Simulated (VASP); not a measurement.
## BaY with revPBE: from relaxation to properties

Wanted: the relaxed cell of BaY and its properties. The steps: relaxing cell and atoms (revPBE), second relaxation, density, ELF and potential (revPBE), band structure (revPBE), density of states (revPBE), bands along the symmetry lines (revPBE + SOC), volume scan with revPBE, fit for revPBE and bands along the symmetry lines (revPBE), changed input. The cell is invented: other elements were put on sites of a known structure type. It may not be a known or stable phase. Left out of this account: 1 further run (elastic: elastic constants of a metal on too coarse a mesh).

Program: VASP 6.6.1. Level of theory: revPBE; plane waves and PAW (Ba_sv, Y_sv), in the first sound run; inputs show where later runs differ. Results are calculated unless marked as measured.

Report form: the programs' logs are mostly left out.

## Step 1: The structure

Before any relaxation, the start is as follows. Symmetry: P4/mmm, No. 123, tetragonal system. Conventional cell: a = 4.256 Å, b = 4.256 Å, c = 4.475 Å, α = 90.00°, β = 90.00°, γ = 90.00°. Nearest to Ba lie 8 Y at 3.75 Å. Nearest to Y lie 8 Ba at 3.75 Å. Farther neighbours are not listed.

Structure file:

```
Ba Y
1.0
     4.25569    0.00000    0.00000
     0.00000    4.25569    0.00000
     0.00000    0.00000    4.47542
Ba Y
1 1
Cartesian
  0.0000 0.0000 0.0000
  2.1278 2.1278 2.2377
```

## Step 2: Relaxing cell and atoms (revPBE)

Properties are meant for the cell that this level of theory prefers, so cell and atoms are relaxed first (ISIF = 3) until forces and stress are small; EDIFFG sets the threshold. revPBE by itself binds more weakly than PBE and expands cells; dispersion terms fitted to it are the larger for that.

Input file INCAR:

```
SYSTEM = BaY
PREC = Accurate
ENCUT = 400
EDIFF = 1E-06
NELM = 100
ISMEAR = 1
SIGMA = 0.2
LREAL = .FALSE.
ALGO = Normal
GGA = RE
LORBIT = 11
LWAVE = .FALSE.
LCHARG = .FALSE.
IBRION = 2
NSW = 60
ISIF = 3
EDIFFG = -0.01
```

Input file POSCAR:

```
BaY
1.0
    4.2556898000      0.0000000000      0.0000000000
    0.0000000000      4.2556898000      0.0000000000
    0.0000000000      0.0000000000      4.4754226500
Ba Y
1 1
Direct
    0.0000000000      0.0000000000      0.0000000000
    0.5000000000      0.5000000000      0.5000000000
```

Input file KPOINTS:

```
Automatic mesh
0
Gamma
5 5 5
0 0 0
```

Potentials, in the order of the species: Ba_sv and Y_sv (PBE family, release 64).

Run with:

```console
mpirun -np 1 vasp_std
```

The job ended after 42 s (1 MPI rank of AMD EPYC 9R14 (Zen 4), shared host; peak memory 0.15 GiB).

This run has no spin polarisation. Its electron count is odd, so without a moment it is a metal by construction. The k-mesh is coarse for a metal. Harder data sets than Ba_sv exist (the GW ones), and pressures, volumes and forces can shift noticeably with them. The PAW data sets were made with PBE, which is usual practice but a small mismatch for other functionals. After so large a change of volume the plane waves of the start cell no longer fit, so the final stress carries a basis-set error. The run keeps the 16 symmetry operations of its start, so it cannot find a distortion of lower symmetry.

Relaxation path:

| step | energy less that of the first step (eV) | largest force (eV/Å) | pressure (GPa) | volume (Å³) |
| --- | --- | --- | --- | --- |
| 1 | 0.0000 | 0.0000 | 2.37 | 81.05 |
| 2 | -0.0634 | 0.0000 | 0.48 | 88.30 |
| 3 | -0.0670 | 0.0000 | -0.06 | 90.87 |
| 4 | -0.0671 | 0.0000 | -0.01 | 90.67 |
| 5 | -0.0678 | 0.0000 | -0.01 | 90.65 |
| 6 | -0.0695 | 0.0000 | 0.00 | 90.56 |
| 7 | -0.0697 | 0.0000 | 0.04 | 90.34 |
| 8 | -0.0702 | 0.0000 | 0.01 | 90.45 |

| conventional cell, symmetrised | before | after | change |
| --- | --- | --- | --- |
| a (Å) | 4.256 | 4.489 | +5.5 % |
| b (Å) | 4.256 | 4.489 | +5.5 % |
| c (Å) | 4.475 | 4.489 | +0.3 % |
| volume (Å³/atom) | 40.53 | 45.23 | +11.6 % |

The relaxed structure:

```cif
data_structure
_symmetry_space_group_name_H-M 'P 1'
_symmetry_Int_Tables_number 1
_cell_length_a 4.4868
_cell_length_b 4.4868
_cell_length_c 4.4930
_cell_angle_alpha 90.000
_cell_angle_beta 90.000
_cell_angle_gamma 90.000
_cell_volume 90.45
loop_
_atom_site_label
_atom_site_type_symbol
_atom_site_fract_x
_atom_site_fract_y
_atom_site_fract_z
_atom_site_occupancy
Ba1 Ba 0.00000 0.00000 0.00000 1
Y2 Y 0.50000 0.50000 0.50000 1
```

This step gave:

- electrons: 21
- bands: 14
- irreducible k points: 18
- symmetry operations: 16
- free energy (TOTEN): -7.182 eV
- energy at zero smearing: -7.181 eV
- Fermi energy: 2.361 eV
- pressure: 0.01109 GPa
- metallic: yes
- SCF cycles over all ionic steps: 71

It ends with forces that vanish by symmetry and a pressure of 0.01 GPa.

## Step 3: Second relaxation

The basis stayed that of the start cell while the cell moved. A rerun from the cell reached resets it; the error of the finite cutoff stays.

INCAR is that of step 2.

Input file POSCAR:

```
BaY
1.0
    4.4888633200      0.0000000000      0.0000000000
    0.0000000000      4.4888633200      0.0000000000
    0.0000000000      0.0000000000      4.4888633200
Ba Y
1 1
Direct
    0.0000000000      0.0000000000      0.0000000000
    0.5000000000      0.5000000000      0.5000000000
```

KPOINTS is that of step 2.

The relaxed cell was symmetrised before this step.

Run with:

```console
mpirun -np 1 vasp_std
```

The job ended after 6.6 s (1 MPI rank; peak memory 0.14 GiB).

The run keeps the 48 symmetry operations of its start, so it cannot find a distortion of lower symmetry.

Little changed from the start: no atom moved by 0.005 Å and no cell edge by 0.1 %.

This step gave:

```yaml
irreducible_k_points: 10
symmetry_operations: 48
free_energy_toten: -7.183 eV
energy_at_zero_smearing: -7.182 eV
pressure: 0.009807 GPa
scf_cycles_over_all_ionic_steps: 14
```

It ends with forces that vanish by symmetry and a pressure of 0.01 GPa. The volume moved by under 0.01 %: the run met its threshold at the first step.

## Step 4: Density, ELF and potential (revPBE)

The relaxed cell gets a fresh self-consistent run, on a basis set for its own volume, to fix the density and to check the remaining stress.

INCAR, as its differences from that of step 3:

```diff
@@ -12,6 +12,5 @@
 LWAVE = .FALSE.
-LCHARG = .FALSE.
-IBRION = 2
-NSW = 60
-ISIF = 3
-EDIFFG = -0.01
+LCHARG = .TRUE.
+ISIF = 2
+LELF = .TRUE.
+LVHAR = .TRUE.
```

POSCAR is that of step 3.

KPOINTS is that of step 3.

Run with:

```console
mpirun -np 1 vasp_std
```

Elapsed: 7.2 s, on 1 MPI rank; peak memory 0.14 GiB.

This step gave:

| Quantity | Value |
| --- | --- |
| electronic steps | 14 |

Valence electrons inside each PAW sphere by angular momentum. Sphere charges, by row:

| atom | s (e) | p (e) | d (e) | f (e) | tot (e) |
| --- | --- | --- | --- | --- | --- |
| Ba1 | 2.067 | 5.538 | 0.386 | 0 | 7.99 |
| Y2 | 2.286 | 6.124 | 0.757 | 0.002 | 9.17 |

Electrostatic potential energy in the ac plane at fractional y = 0.000, with atoms of Ba within 0.2 Å of it. With pseudopotentials it is smooth inside the atoms' cores, unlike the true potential.

Ten even steps from '_' (-27 eV) to '@' (3 eV), each cell a mean:
```
____::++##%%@@@@@@%%**==..__
..::==**##@@@@@@@@%%##++--..
====++##%%@@@@@@@@@@%%**++==
****##%%@@@@@@@@@@@@@@%%##**
%%%%%%@@@@@@@@@@@@@@@@@@%%%%
@@@@@@@@@@@@@@@@@@@@@@@@@@@@
@@@@@@@@@@@@@@@@@@@@@@@@@@@@
@@@@@@@@@@@@@@@@@@@@@@@@@@@@
%%%%@@@@@@@@@@@@@@@@@@@@@@%%
####%%%%@@@@@@@@@@@@@@%%####
++++**##%%@@@@@@@@@@%%##**++
::--==**%%@@@@@@@@%%##++==::
__..--++##%%@@@@@@%%**==::__
____::++##%%@@@@@@%%**==..__
```
Columns run along a (4.5 Å; values clipped at the 3rd and 97th percentile), rows up along c (4.5 Å). Atoms in or near the plane, at fractional coordinates: Ba at (0.00, 0.00).

Valence density in the ac plane at fractional y = 0.000, with atoms of Ba within 0.2 Å of it. It is the smooth field of the valence electrons, not physical close to the nuclei.

Ten even steps from '0' (0.0 e/Å³) to '9' (1.3 e/Å³), each cell a mean:
```
69941000002698
99720000001489
76310000000246
21100000000012
00000000000000
00000000000000
00000000000000
00000000000000
00000000000000
11000000000001
54200000000124
98520000001379
89841000001699
38951000002796
```
Columns run along a (4.5 Å), rows up along c (4.5 Å). Atoms in or near the plane, at fractional coordinates: Ba at (0.00, 0.00).

ELF in the ac plane at fractional y = 0.000, with atoms of Ba within 0.2 Å of it. It is the smooth field of the valence electrons, not physical close to the nuclei.

Ten even steps from '0' (0.12) to '9' (0.86), each cell a mean:
```
78983001005998
99961011003899
99730023101589
65200256410135
10002577641000
00025788864100
01246899876311
00136899875210
00013688752000
43101366520013
98510134200368
99951012002799
89983001005998
58994000016997
```
Columns run along a (4.5 Å), rows up along c (4.5 Å). Atoms in or near the plane, at fractional coordinates: Ba at (0.00, 0.00).

In this run the pressure is 0.01 GPa, small enough to go on.

## Step 5: Band structure (revPBE)

Levels along the symmetry lines show where the bands peak and cross; KPOINTS_OPT computes them in the converged potential.

INCAR, as its differences from that of step 4:

```diff
@@ -12,5 +12,2 @@
 LWAVE = .FALSE.
-LCHARG = .TRUE.
-ISIF = 2
-LELF = .TRUE.
-LVHAR = .TRUE.
+LCHARG = .FALSE.
```

POSCAR is that of step 4.

KPOINTS is that of step 4.

Input file KPOINTS_OPT:

```
Line mode
16
Line-mode
Reciprocal
  0.00000000   0.00000000   0.00000000 GAMMA
  0.00000000   0.50000000   0.00000000 X

  0.00000000   0.50000000   0.00000000 X
  0.50000000   0.50000000   0.00000000 M

  0.50000000   0.50000000   0.00000000 M
  0.00000000   0.00000000   0.00000000 GAMMA

  0.00000000   0.00000000   0.00000000 GAMMA
  0.50000000   0.50000000   0.50000000 R

  0.50000000   0.50000000   0.50000000 R
  0.00000000   0.50000000   0.00000000 X

  0.50000000   0.50000000   0.00000000 M
  0.50000000   0.50000000   0.50000000 R
```

Run with:

```console
mpirun -np 1 vasp_std
```

The job ended after 29 s (1 MPI rank; peak memory 0.14 GiB).

Electronic bands along the path, in eV, zero at the Fermi level; # counts the bands kept:

| point | #1 | #2 | #3 | #4 |
| --- | --- | --- | --- | --- |
| Γ | -3.60 | -0.97 | -0.97 | 1.52 |
| 0.53 of the way | -2.82 | -0.63 | -0.55 | 1.41 |
| X | -1.42 | -1.28 | 0.16 | 1.08 |
| 0.53 of the way | -1.55 | -0.99 | 0.35 | 0.78 |
| M | -1.80 | -0.95 | 0.39 | 0.39 |
| 0.47 of the way | -2.25 | -0.64 | -0.02 | 0.83 |
| Γ | -3.60 | -0.97 | -0.97 | 1.52 |
| 0.47 of the way | -2.02 | -0.15 | -0.15 | 0.45 |
| R | -0.13 | -0.13 | -0.13 | 0.59 |
| 0.47 of the way | -1.14 | -0.36 | -0.13 | 0.40 |
| X | -1.42 | -1.28 | 0.16 | 1.08 |
| jump to M | -1.80 | -0.95 | 0.39 | 0.39 |
| 0.47 of the way | -1.24 | -0.31 | 0.15 | 0.15 |
| R | -0.13 | -0.13 | -0.13 | 0.59 |

Of the projections kept (Ba, Y), the largest for each band there; the rest of the weight can lie on other orbitals:

| point | #1 | #2 | #3 | #4 |
| --- | --- | --- | --- | --- |
| Γ | Y 0.69 | Y 0.69 | Y 0.69 | Y 0.83 |
| X | Y 0.75 | Y 0.56 | Y 1.00 | Ba 0.97 |
| M | Y 0.65 | Y 0.68 | Y 0.73 | Y 0.73 |
| Γ | Y 0.69 | Y 0.69 | Y 0.69 | Y 0.83 |
| R | Ba 0.52 | Ba 0.52 | Ba 0.52 | Y 0.89 |
| X | Y 0.75 | Y 0.56 | Y 1.00 | Ba 0.97 |

There is no gap at this level.

Of the bands kept, 3 cross the Fermi level on this path.

## Step 6: Density of states (revPBE)

Here the states are counted by energy and projected on the atoms. The mesh is finer than in the run before.

INCAR, as its differences from that of step 5:

```diff
@@ -5,3 +5,3 @@
 NELM = 100
-ISMEAR = 1
+ISMEAR = -5
 SIGMA = 0.2
@@ -13 +13,2 @@
 LCHARG = .FALSE.
+NEDOS = 2001
```

POSCAR is that of step 5.

Input file KPOINTS:

```
Automatic mesh
0
Gamma
7 7 7
0 0 0
```

Run with:

```console
mpirun -np 1 vasp_std
```

It took 12 s on 1 MPI rank; peak memory 0.15 GiB.

The DOS at the Fermi level is high for the number of transition-metal atoms. It is one value on this mesh and may be a narrow spike; if it stands, a magnetic instability is possible, which a run without spin can't show. With tetrahedra the forces and stress of a metal are not exact derivatives of the energy.

Numbers from this step:

```yaml
electronic_steps: 16
irreducible_k_points: 20
free_energy_toten: -7.162 eV
fermi_energy: 2.375 eV
pressure: 0.09095 GPa
dos_at_the_fermi_level: 5.719 states/eV/cell
```

The density of states has structure finer than the step of the table below, so its rows give means over 0.5 eV, whole bins alone (the curve runs from -12.0 to 0.546 eV). Peaks (eV: height): total -1.69: 3.52, -0.71: 4.67, -0.11: 5.52, 0.02: 6.86; Y d -0.63: 0.968, -0.11: 1.19, 0.02: 2.03; Ba d -0.71: 0.398, -0.11: 0.651, 0.02: 0.638, 0.07: 0.497; Y p -0.71: 0.252, -0.11: 0.514, 0.02: 0.478, 0.07: 0.404.

States under -12.0 eV and over 0.5 eV are left out. The density of states by energy, zero at the Fermi level; means over each step; values in states/eV/cell:

| energy (eV) | total | Y d | Ba d | Y p |
| --- | --- | --- | --- | --- |
| -4.0 | 0 | 0 | 0 | 0 |
| -3.5 | 0.0556 | 5.4e-6 | 0 | 5.2e-4 |
| -3.0 | 0.267 | 9.4e-4 | 8.8e-4 | 0.00523 |
| -2.5 | 0.483 | 0.00545 | 0.00524 | 0.0141 |
| -2.0 | 0.944 | 0.0278 | 0.0294 | 0.0299 |
| -1.5 | 1.75 | 0.0925 | 0.127 | 0.0484 |
| -1.0 | 1.66 | 0.244 | 0.146 | 0.101 |
| -0.5 | 3.09 | 0.725 | 0.269 | 0.156 |
| 0.0 | 3.81 | 0.973 | 0.416 | 0.315 |

The finer mesh and the other smearing move the Fermi level by +0.01 eV from the 5×5×5 run, a small shift, which tests the Fermi level alone. Of the states within 0.3 eV of the Fermi level, the largest shares in the PAW spheres are Y d 26 %, Ba d 11 % and Y p 8 %. The rest lies in smaller channels or between the spheres.

## Step 7: Bands along the symmetry lines (revPBE + SOC)

This step: revPBE, spin-orbit coupling; plane waves and PAW (Ba_sv, Y_sv); invented cell (VASP 6.6.1).

Levels along the symmetry lines show where the bands peak and cross; KPOINTS_OPT computes them in the converged potential. Spin-orbit coupling needs spinors and the noncollinear program, where each band holds one electron.

Input file INCAR:

```
SYSTEM = BaY
PREC = Accurate
ENCUT = 400
EDIFF = 1E-06
NELM = 100
ISMEAR = 1
SIGMA = 0.2
LREAL = .FALSE.
ALGO = Normal
GGA = RE
LNONCOLLINEAR = .TRUE.
MAGMOM = 0 0 0 0 0 0
NBANDS = 32
GGA_COMPAT = .FALSE.
LASPH = .TRUE.
LSORBIT = .TRUE.
LMAXMIX = 4
LORBIT = 11
LWAVE = .FALSE.
LCHARG = .FALSE.
```

POSCAR is that of step 6.

Input file KPOINTS:

```
Automatic mesh
0
Gamma
4 4 4
0 0 0
```

KPOINTS_OPT is that of step 5.

Run with:

```console
mpirun -np 1 vasp_ncl
```

The job ended after 2.9 min (1 MPI rank; peak memory 0.26 GiB).

LASPH is switched on together with spin-orbit coupling, so the change from the scalar run holds both.

Numbers from this step:

| Property | Result |
| --- | --- |
| electronic steps | 15 |
| bands | 32 |
| irreducible k points | 10 |
| free energy (TOTEN) | -7.387 eV |
| energy at zero smearing | -7.384 eV |
| Fermi energy | 2.334 eV |
| pressure | 0.3070 GPa |

On-site spin-orbit energy by atom:

| atom | on-site spin-orbit energy (eV) |
| --- | --- |
| Ba1 | -0.406 |
| Y2 | -0.097 |

The electronic bands at the labelled points (eV, zero at the Fermi level; # counts the bands kept):

| point | #1 | #2 | #3 | #4 | #5 | #6 | #7 | #8 |
| --- | --- | --- | --- | --- | --- | --- | --- | --- |
| Γ | -3.57 | -3.57 | -0.94 | -0.94 | -0.94 | -0.94 | 1.52 | 1.52 |
| 0.53 of the way | -2.79 | -2.79 | -0.61 | -0.61 | -0.52 | -0.52 | 1.40 | 1.40 |
| X | -1.39 | -1.39 | -1.25 | -1.25 | 0.19 | 0.19 | 1.10 | 1.10 |
| 0.53 of the way | -1.53 | -1.53 | -0.96 | -0.96 | 0.37 | 0.37 | 0.79 | 0.79 |
| M | -1.77 | -1.77 | -0.92 | -0.92 | 0.42 | 0.42 | 0.42 | 0.42 |
| 0.47 of the way | -2.22 | -2.22 | -0.61 | -0.61 | 0.01 | 0.01 | 0.86 | 0.86 |
| Γ | -3.57 | -3.57 | -0.94 | -0.94 | -0.94 | -0.94 | 1.52 | 1.52 |
| 0.47 of the way | -2.00 | -2.00 | -0.15 | -0.15 | -0.09 | -0.09 | 0.47 | 0.47 |
| R | -0.16 | -0.16 | -0.08 | -0.08 | -0.08 | -0.08 | 0.47 | 0.47 |
| 0.47 of the way | -1.11 | -1.11 | -0.33 | -0.33 | -0.10 | -0.10 | 0.42 | 0.42 |
| X | -1.39 | -1.39 | -1.25 | -1.25 | 0.19 | 0.19 | 1.10 | 1.10 |
| jump to M | -1.77 | -1.77 | -0.92 | -0.92 | 0.42 | 0.42 | 0.42 | 0.42 |
| 0.47 of the way | -1.22 | -1.22 | -0.29 | -0.29 | 0.16 | 0.16 | 0.18 | 0.18 |
| R | -0.16 | -0.16 | -0.08 | -0.08 | -0.08 | -0.08 | 0.47 | 0.47 |

Of the projections kept (Ba, Y), the largest for each band there; the rest of the weight can lie on other orbitals:

| point | #1 | #2 | #3 | #4 | #5 | #6 | #7 | #8 |
| --- | --- | --- | --- | --- | --- | --- | --- | --- |
| Γ | Y 0.69 | Y 0.69 | Y 0.69 | Y 0.69 | Y 0.69 | Y 0.69 | Y 0.83 | Y 0.83 |
| X | Y 0.75 | Y 0.75 | Y 0.56 | Y 0.56 | Y 1.00 | Y 1.00 | Ba 0.97 | Ba 0.97 |
| M | Y 0.65 | Y 0.65 | Y 0.68 | Y 0.68 | Y 0.73 | Y 0.73 | Y 0.72 | Y 0.72 |
| Γ | Y 0.69 | Y 0.69 | Y 0.69 | Y 0.69 | Y 0.69 | Y 0.69 | Y 0.83 | Y 0.83 |
| R | Y 0.52 | Y 0.52 | Ba 0.53 | Ba 0.53 | Ba 0.53 | Ba 0.53 | Y 0.89 | Y 0.89 |
| X | Y 0.75 | Y 0.75 | Y 0.56 | Y 0.56 | Y 1.00 | Y 1.00 | Ba 0.97 | Ba 0.97 |

At these settings, which differ from those of the relaxation, the cell is under a pressure of 0.3 GPa.

## Step 8: Volume scan with revPBE, volume scale 0.94

This step: revPBE; plane waves and PAW (Ba_sv, Y_sv); invented cell (VASP 6.6.1).

An equation of state needs energies on both sides of the minimum, all on one mesh and cutoff.

Input file INCAR:

```
SYSTEM = BaY
PREC = Accurate
ENCUT = 400
EDIFF = 1E-06
NELM = 100
ISMEAR = 1
SIGMA = 0.2
LREAL = .FALSE.
ALGO = Normal
GGA = RE
LORBIT = 11
LWAVE = .FALSE.
LCHARG = .FALSE.
ISIF = 2
```

Input file POSCAR:

```
BaY
1.0
    4.3972281522      0.0000000000      0.0000000000
    0.0000000000      4.3972281522      0.0000000000
    0.0000000000      0.0000000000      4.3972281522
Ba Y
1 1
Direct
    0.0000000000      0.0000000000      0.0000000000
    0.5000000000      0.5000000000      0.5000000000
```

Input file KPOINTS:

```
Automatic mesh
0
Gamma
5 5 5
0 0 0
```

Run with:

```console
mpirun -np 1 vasp_std
```

Wall time 6.2 s (1 MPI rank); peak memory 0.14 GiB.

The scan keeps the cell's shape and the fractional positions fixed.

This step gave:

- electronic steps: 14
- bands: 14
- free energy (TOTEN): -7.162 eV
- energy at zero smearing: -7.163 eV
- Fermi energy: 2.608 eV
- pressure: 1.239 GPa

The pressure here is 1.24 GPa.

## Step 9: Volume scan with revPBE, volume scale 0.96

INCAR is that of step 8.

Input file POSCAR:

```
BaY
1.0
    4.4281955679      0.0000000000      0.0000000000
    0.0000000000      4.4281955679      0.0000000000
    0.0000000000      0.0000000000      4.4281955679
Ba Y
1 1
Direct
    0.0000000000      0.0000000000      0.0000000000
    0.5000000000      0.5000000000      0.5000000000
```

KPOINTS is that of step 8.

Run with:

```console
mpirun -np 1 vasp_std
```

Wall time 6.4 s (1 MPI rank); peak memory 0.14 GiB.

This step gave:

* free energy (TOTEN): -7.173 eV
* energy at zero smearing: -7.174 eV
* Fermi energy: 2.522 eV
* pressure: 0.7909 GPa

The pressure falls from 1.24 to 0.79 GPa.

The run ends at a pressure of 0.79 GPa.

## Step 10: Volume scan with revPBE, volume scale 0.98

INCAR is that of step 9.

Input file POSCAR:

```
BaY
1.0
    4.4587358128      0.0000000000      0.0000000000
    0.0000000000      4.4587358128      0.0000000000
    0.0000000000      0.0000000000      4.4587358128
Ba Y
1 1
Direct
    0.0000000000      0.0000000000      0.0000000000
    0.5000000000      0.5000000000      0.5000000000
```

KPOINTS is that of step 9.

Run with:

```console
mpirun -np 1 vasp_std
```

It took 6.2 s on 1 MPI rank; peak memory 0.14 GiB.

The pressure falls from 0.79 to 0.39 GPa.

The run ends at a pressure of 0.39 GPa.

## Step 11: Volume scan with revPBE, volume scale 1

INCAR is that of step 10.

Input file POSCAR:

```
BaY
1.0
    4.4888633200      0.0000000000      0.0000000000
    0.0000000000      4.4888633200      0.0000000000
    0.0000000000      0.0000000000      4.4888633200
Ba Y
1 1
Direct
    0.0000000000      0.0000000000      0.0000000000
    0.5000000000      0.5000000000      0.5000000000
```

KPOINTS is that of step 10.

Run with:

```console
mpirun -np 1 vasp_std
```

It took 6.2 s on 1 MPI rank; peak memory 0.14 GiB.

The pressure falls from 0.39 to 0.01 GPa.

The run ends at a pressure of 0.01 GPa.

## Step 12: Volume scan with revPBE, volume scale 1.02

INCAR is that of step 11.

Input file POSCAR:

```
BaY
1.0
    4.5185917580      0.0000000000      0.0000000000
    0.0000000000      4.5185917580      0.0000000000
    0.0000000000      0.0000000000      4.5185917580
Ba Y
1 1
Direct
    0.0000000000      0.0000000000      0.0000000000
    0.5000000000      0.5000000000      0.5000000000
```

KPOINTS is that of step 11.

Run with:

```console
mpirun -np 1 vasp_std
```

Wall time 5.8 s (1 MPI rank); peak memory 0.14 GiB.

The pressure falls from 0.01 to -0.34 GPa.

The run ends at a pressure of -0.34 GPa.

(Continued in part 2 of 2.)

[Lines on the potential files, build, host, timing and source positions are cut from VASP's logs without a mark.]

[Logs are printed without paths, hosts, clocks, repeated set-up lines and the standing remarks that a program may print on its own settings, such as how far it seeks lower states.]

[Hosts, paths, dates, database ids (printed as entryN), source tags and the programs' standing remarks are cut or masked in the printed files.]

[A measured line is paired with the nearest computed mode of its activity, which favours agreement.]

[In band tables of VASP the shares of atoms and orbitals are scaled to a sum of 1 inside the atoms' spheres.]
